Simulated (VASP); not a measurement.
# TePd (P6_3/mmc) in VASP: a series of runs, part 3 of 3

VASP 6.6.1.

### 5 Single point, r2SCAN

This run uses another cell than the first one, of 21.17 Å³/atom.

POSCAR reads:

```
TePd
1.0
    4.1521000000      0.0000000000      0.0000000000
   -2.0760500000      3.5958240000      0.0000000000
    0.0000000000      0.0000000000      5.6719000000
Te Pd
2 2
Direct
    0.3333333333      0.6666666667      0.2500000000
    0.6666666667      0.3333333333      0.7500000000
    0.0000000000      0.0000000000      0.0000000000
    0.0000000000      0.0000000000      0.5000000000
```

INCAR.step1 reads:

```
SYSTEM = TePd
ALGO = Normal
EDIFF = 1E-4
ENCUT = 520
GGA = PE
ISMEAR = 1
LASPH = .TRUE.
LCHARG = .FALSE.
LREAL = .FALSE.
LWAVE = .TRUE.
NBANDS = 24
NELM = 60
PREC = Accurate
SIGMA = 0.05
```

INCAR.step2 reads:

```
SYSTEM = TePd
ALGO = Normal
EDIFF = 1E-6
ENCUT = 520
ISIF = 2
ISMEAR = 1
ISTART = 1
LASPH = .TRUE.
LCHARG = .FALSE.
LMIXTAU = .TRUE.
LREAL = .FALSE.
LWAVE = .FALSE.
METAGGA = R2SCAN
NBANDS = 24
NELM = 60
PREC = Accurate
SIGMA = 0.05
```

KPOINTS reads:

```
k-points
0
G
  8 8 5
  0 0 0
```

Potentials or basis: VASP PAW PBE potentials, release 64 (Te, Pd).

Run with:

```bash
$ cat potpaw_PBE.64/Te/POTCAR potpaw_PBE.64/Pd/POTCAR > POTCAR
$ cp INCAR.step1 INCAR
$ mpirun -np 1 vasp_std > vasp.out
$ cp INCAR.step2 INCAR
$ mpirun -np 1 vasp_std > vasp.out
```

OUTCAR:

```text
SYSTEM = TePd
   EDIFF = 1E-6
   ENCUT = 520
   ISIF = 2
   ISMEAR = 1
   ISTART = 1
   LASPH = .TRUE.
   LREAL = .FALSE.
   METAGGA = R2SCAN
   NELM = 60
   PREC = Accurate

 ion  position               nearest neighbor table
   1  0.333  0.667  0.250-   3 2.79   4 2.79   3 2.79   4 2.79   3 2.79   4 2.79
   2  0.667  0.333  0.750-   3 2.79   4 2.79   3 2.79   4 2.79   3 2.79   4 2.79
   3  0.000  0.000  0.000-   1 2.79   2 2.79   2 2.79   1 2.79   2 2.79   1 2.79   4 2.84   4 2.84

   4  0.000  0.000  0.500-   1 2.79   2 2.79   2 2.79   1 2.79   2 2.79   1 2.79   3 2.84   3 2.84

  LATTYP: Found a hexagonal cell.
 ALAT       =     4.1521000000
 C/A-ratio  =     1.3660316466

  Lattice vectors:

 A1 = (   4.1521000000,   0.0000000000,   0.0000000000)
 A2 = (  -2.0760500000,   3.5958240000,   0.0000000000)
 A3 = (   0.0000000000,   0.0000000000,   5.6719000000)

Analysis of symmetry for initial positions (statically):
=====================================================================
 Subroutine PRICEL returns:
 Original cell was already a primitive cell.

 Routine SETGRP: Setting up the symmetry group for a
 hexagonal supercell.

 Subroutine GETGRP returns: Found 24 space group operations
 (whereof 12 operations were pure point group operations)
 out of a pool of 24 trial point group operations.

The static configuration has the point symmetry D_3d.
 The point group associated with its full space group is D_6h.

Analysis of symmetry for dynamics (positions and initial velocities):
=====================================================================
 Subroutine PRICEL returns:
 Original cell was already a primitive cell.

 Routine SETGRP: Setting up the symmetry group for a
 hexagonal supercell.

 Subroutine GETGRP returns: Found 24 space group operations
[... 118 lines left out ...]
   PSTRESS=    0.0 pullay stress
   NELECT =      32.0000    total number of electrons
   NUPDOWN=      -1.0000    fix difference up-down
   EMIN   =  10.00;   EMAX   =-10.00  energy-range for DOS
   EFERMI =   0.00;   METHOD = LEGACY
   ISMEAR =     1;   SIGMA  =   0.05  broadening in eV -4-tet -1-fermi 0-gaus
   EFERMI_NEDOS =   21; number of points for ismear=-14 and -15
   IALGO  =     38    algorithm
   IMIX   =      4    mixing-type and parameters
     AMIX     =   0.40;   BMIX     =  1.00
     AMIX_MAG =   1.60;   BMIX_MAG =  1.00
  volume/ion in A,a.u.               =      21.17       142.87
  Fermi-wavevector in a.u.,A,eV,Ry     =   1.183568  2.236619 19.059494  1.400833
  Thomas-Fermi vector in A             =   2.319800
   LORBIT       =      0    0 simple, 1 ext, 2 COOP (PROOUT), +10 PAW based schemes
   METAGGA = R2SCAN    functional components
   LHFCALC =     F    Hartree Fock is set to
   AEXX    =    0.0000 exact exchange contribution
   IVDW    =     0    specifies the selected vdW correction
   LEPSILON=     F    determine dielectric tensor
   LRPA    =     F    only Hartree local field effects (RPA)
 non-spin polarized calculation
 Methfessel and Paxton  Order N= 1 SIGMA  =   0.05
  energy-cutoff  :      520.00
  volume of cell :       84.68
 maximum number of plane-waves:      2319
 NGX is ok and might be reduce to    32
   NGX = 15   NGY = 15   NGZ = 21

 number of electron      31.9999994 magnetization

 Free energy of the ion-electron system (eV)
  ---------------------------------------------------
  ext. energy  EPLUGINS =         0.00000000
  ---------------------------------------------------
  free energy    TOTEN  =       -98.13273777 eV

  energy without entropy =      -98.13275159  energy(sigma->0) =      -98.13274237

 E-fermi :   9.1920     XC(G=0): -11.7875

 val. band max:        9.1809200506   @ k =   0.1250   0.1250   0.2000
 cond. band min:       9.2503460392   @ k =   0.1250   0.1250   0.4000
 fundamental gap:      0.0694259886
 Fermi energy:         9.1920130378

 k-point     1 :       0.0000    0.0000    0.0000
  band No.  band energies     occupation
      1      -4.8884      2.00000
      2      -2.3798      2.00000
      3       2.3172      2.00000
      4       3.4063      2.00000
      5       3.4063      2.00000
      6       4.4729      2.00000
[... 637 lines left out ...]
     23      17.2278      0.00000
     24      18.6481      0.00000

 [... further k-points ...]
[... 5 lines left out ...]
  --------------------------------------------------------------------------------------
  -------------------------------------------------------------------------------------
  Total        1.5938689      1.5938688      1.9331136      0.0000000     -0.0000000     -0.0000000
  in kB       30.1556284     30.1556270     36.5740595      0.0000000     -0.0000000     -0.0000000
  external PRESSURE =      32.2951050 kB  Pullay stress =       0.0000000 kB

 VOLUME and BASIS-vectors are now :
 -----------------------------------------------------------------------------
  energy-cutoff  :      520.00
  volume of cell :       84.68
      direct lattice vectors                 reciprocal lattice vectors
     4.152100000  0.000000000  0.000000000     0.240841984  0.139050187  0.000000000
    -2.076050000  3.595824000  0.000000000     0.000000000  0.278100374  0.000000000
     0.000000000  0.000000000  5.671900000     0.000000000  0.000000000  0.176307763

 POSITION                                       TOTAL-FORCE (eV/Angst)
 -----------------------------------------------------------------------------------
     -0.00000      2.39722      1.41797         0.000000      0.000000      0.000000
      2.07605      1.19861      4.25392        -0.000000     -0.000000      0.000000
      0.00000      0.00000      0.00000        -0.000000      0.000000      0.000000
      0.00000      0.00000      2.83595        -0.000000      0.000000      0.000000
 -----------------------------------------------------------------------------------
    total drift:                               -0.000000      0.000000      0.000000

  FREE ENERGIE OF THE ION-ELECTRON SYSTEM (eV)
  ---------------------------------------------------
  free  energy   TOTEN  =       -98.1327377652 eV

  energy  without entropy=      -98.1327515853  energy(sigma->0) =      -98.13274237
```

Wall time 3 min (1 thread of Intel Xeon Platinum 8488C (Sapphire Rapids), shared host); peak memory 0.23 GiB.

What came out:

* Free energy: -98.1327 eV
* Pressure: 3.2 GPa
* Band gap on the k mesh: zero (bands 16 and 17 overlap by 1.17 eV)

Levels at points of the mesh, in eV from the Fermi level:
```tsv
k point	band 14	band 15	band 16	band 17	band 18	band 19
(0.00, 0.00, 0.00)	-1.28	-0.43	0.37	1.76	1.76	2.66
(0.50, 0.00, 0.00)	-2.36	-2.36	-1.61	0.79	2.24	4.12
```

Caveat: the cell stands under pressure; the PAW data sets were made with another functional, which shifts forces and pressure a little; spin-orbit coupling is left out, which moves the levels of the heavy elements.

### 6 Single point, r2SCAN

This run uses another cell than the first one, of 21.59 Å³/atom.

POSCAR reads:

```
TePd
1.0
    4.1795981524      0.0000000000      0.0000000000
   -2.0897990762      3.6196380980      0.0000000000
    0.0000000000      0.0000000000      5.7094633464
Te Pd
2 2
Direct
    0.3333333333      0.6666666667      0.2500000000
    0.6666666667      0.3333333333      0.7500000000
    0.0000000000      0.0000000000      0.0000000000
    0.0000000000      0.0000000000      0.5000000000
```

INCAR.step1 reads:

```
ALGO     = Normal         # electronic algorithm
EDIFF    = 1E-4           # SCF threshold, eV
ENCUT    = 520            # plane-wave cutoff, eV
GGA      = PE             # functional
ISMEAR   = 1              # smearing method
LASPH    = T              # aspherical terms in the spheres
LCHARG   = F              # write CHGCAR
LREAL    = F              # projectors in reciprocal space
LWAVE    = T              # write WAVECAR
NBANDS   = 24             # bands
NELM     = 60             # most SCF steps
PREC     = Accurate       # precision mode
SIGMA    = 0.05           # smearing width, eV
```

INCAR.step2 reads:

```
ALGO     = Normal         # electronic algorithm
EDIFF    = 1E-6           # SCF threshold, eV
ENCUT    = 520            # plane-wave cutoff, eV
ISIF     = 2              # what is computed and relaxed
ISMEAR   = 1              # smearing method
ISTART   = 1            
LASPH    = T              # aspherical terms in the spheres
LCHARG   = F              # write CHGCAR
LMIXTAU  = T            
LREAL    = F              # projectors in reciprocal space
LWAVE    = F              # write WAVECAR
METAGGA  = R2SCAN         # meta-GGA
NBANDS   = 24             # bands
NELM     = 60             # most SCF steps
PREC     = Accurate       # precision mode
SIGMA    = 0.05           # smearing width, eV
```

KPOINTS reads:

```
k-points
0
Gamma
  8 8 5
```

Potentials or basis: VASP PAW PBE potentials, release 64 (Te, Pd).

Run with:

```bash
$ cat potpaw_PBE.64/Te/POTCAR potpaw_PBE.64/Pd/POTCAR > POTCAR
$ cp INCAR.step1 INCAR
$ mpirun -np 1 vasp_std > vasp.out
$ cp INCAR.step2 INCAR
$ mpirun -np 1 vasp_std > vasp.out
```

It took 3.3 min on 1 thread of Intel Xeon Platinum 8488C (Sapphire Rapids), shared host; peak memory 0.24 GiB.

Results (log left out):

| Item | Value |
| --- | --- |
| Free energy | -98.1549 eV |
| Pressure | 0.9 GPa |
| Band gap on the k mesh | zero (bands 16 and 17 overlap by 1.13 eV) |

Stress tensor (GPa, compression positive):
```
0.70 0.00 0.00
0.00 0.70 0.00
0.00 0.00 1.42
```

Levels at points of the mesh, in eV from the Fermi level:
```
           k point  band 12  band 13  band 14  band 15  band 16  band 17  band 18  band 19  band 20  band 21
(0.00, 0.00, 0.00)    -2.29    -1.25    -1.25    -0.42     0.35     1.72     1.72     2.71     3.73     5.50
(0.50, 0.00, 0.00)    -2.91    -2.45    -2.29    -2.29    -1.60     0.78     2.18     4.12     4.36     5.13
```

Caveat: the PAW data sets were made with another functional, which shifts forces and pressure a little; spin-orbit coupling is left out, which moves the levels of the heavy elements.

### 7 Overview

| cell | gap on the mesh (eV) | pressure (GPa) |
| --- | --- | --- |
| a = 4.067, b = 4.067, c = 5.556 Å, angles 90.0, 90.0, 120.0°, 4 atoms | none | 12.0 |
| a = 4.096, b = 4.096, c = 5.595 Å, angles 90.0, 90.0, 120.0°, 4 atoms | none | 8.7 |
| a = 4.124, b = 4.124, c = 5.634 Å, angles 90.0, 90.0, 120.0°, 4 atoms | none | 5.8 |
| a = 4.152, b = 4.152, c = 5.672 Å, angles 90.0, 90.0, 120.0°, 4 atoms | none | 3.2 |
| a = 4.180, b = 4.180, c = 5.709 Å, angles 90.0, 90.0, 120.0°, 4 atoms | none | 0.9 |

Alike in all rows: task single point; level r2SCAN; potentials or basis VASP PAW PBE potentials, release 64 (Te, Pd); no spin polarisation; k mesh 8 × 8 × 5; cutoff (eV) 520; smearing methfessel-paxton 0.05 eV.

Caveats: the PAW data sets were made with another functional, which shifts forces and pressure a little; spin-orbit coupling is left out, which moves the levels of the heavy elements; the cell stands under pressure (at least some runs).

Total energies depend on the potentials used, so only differences within one code and one set of settings carry meaning.
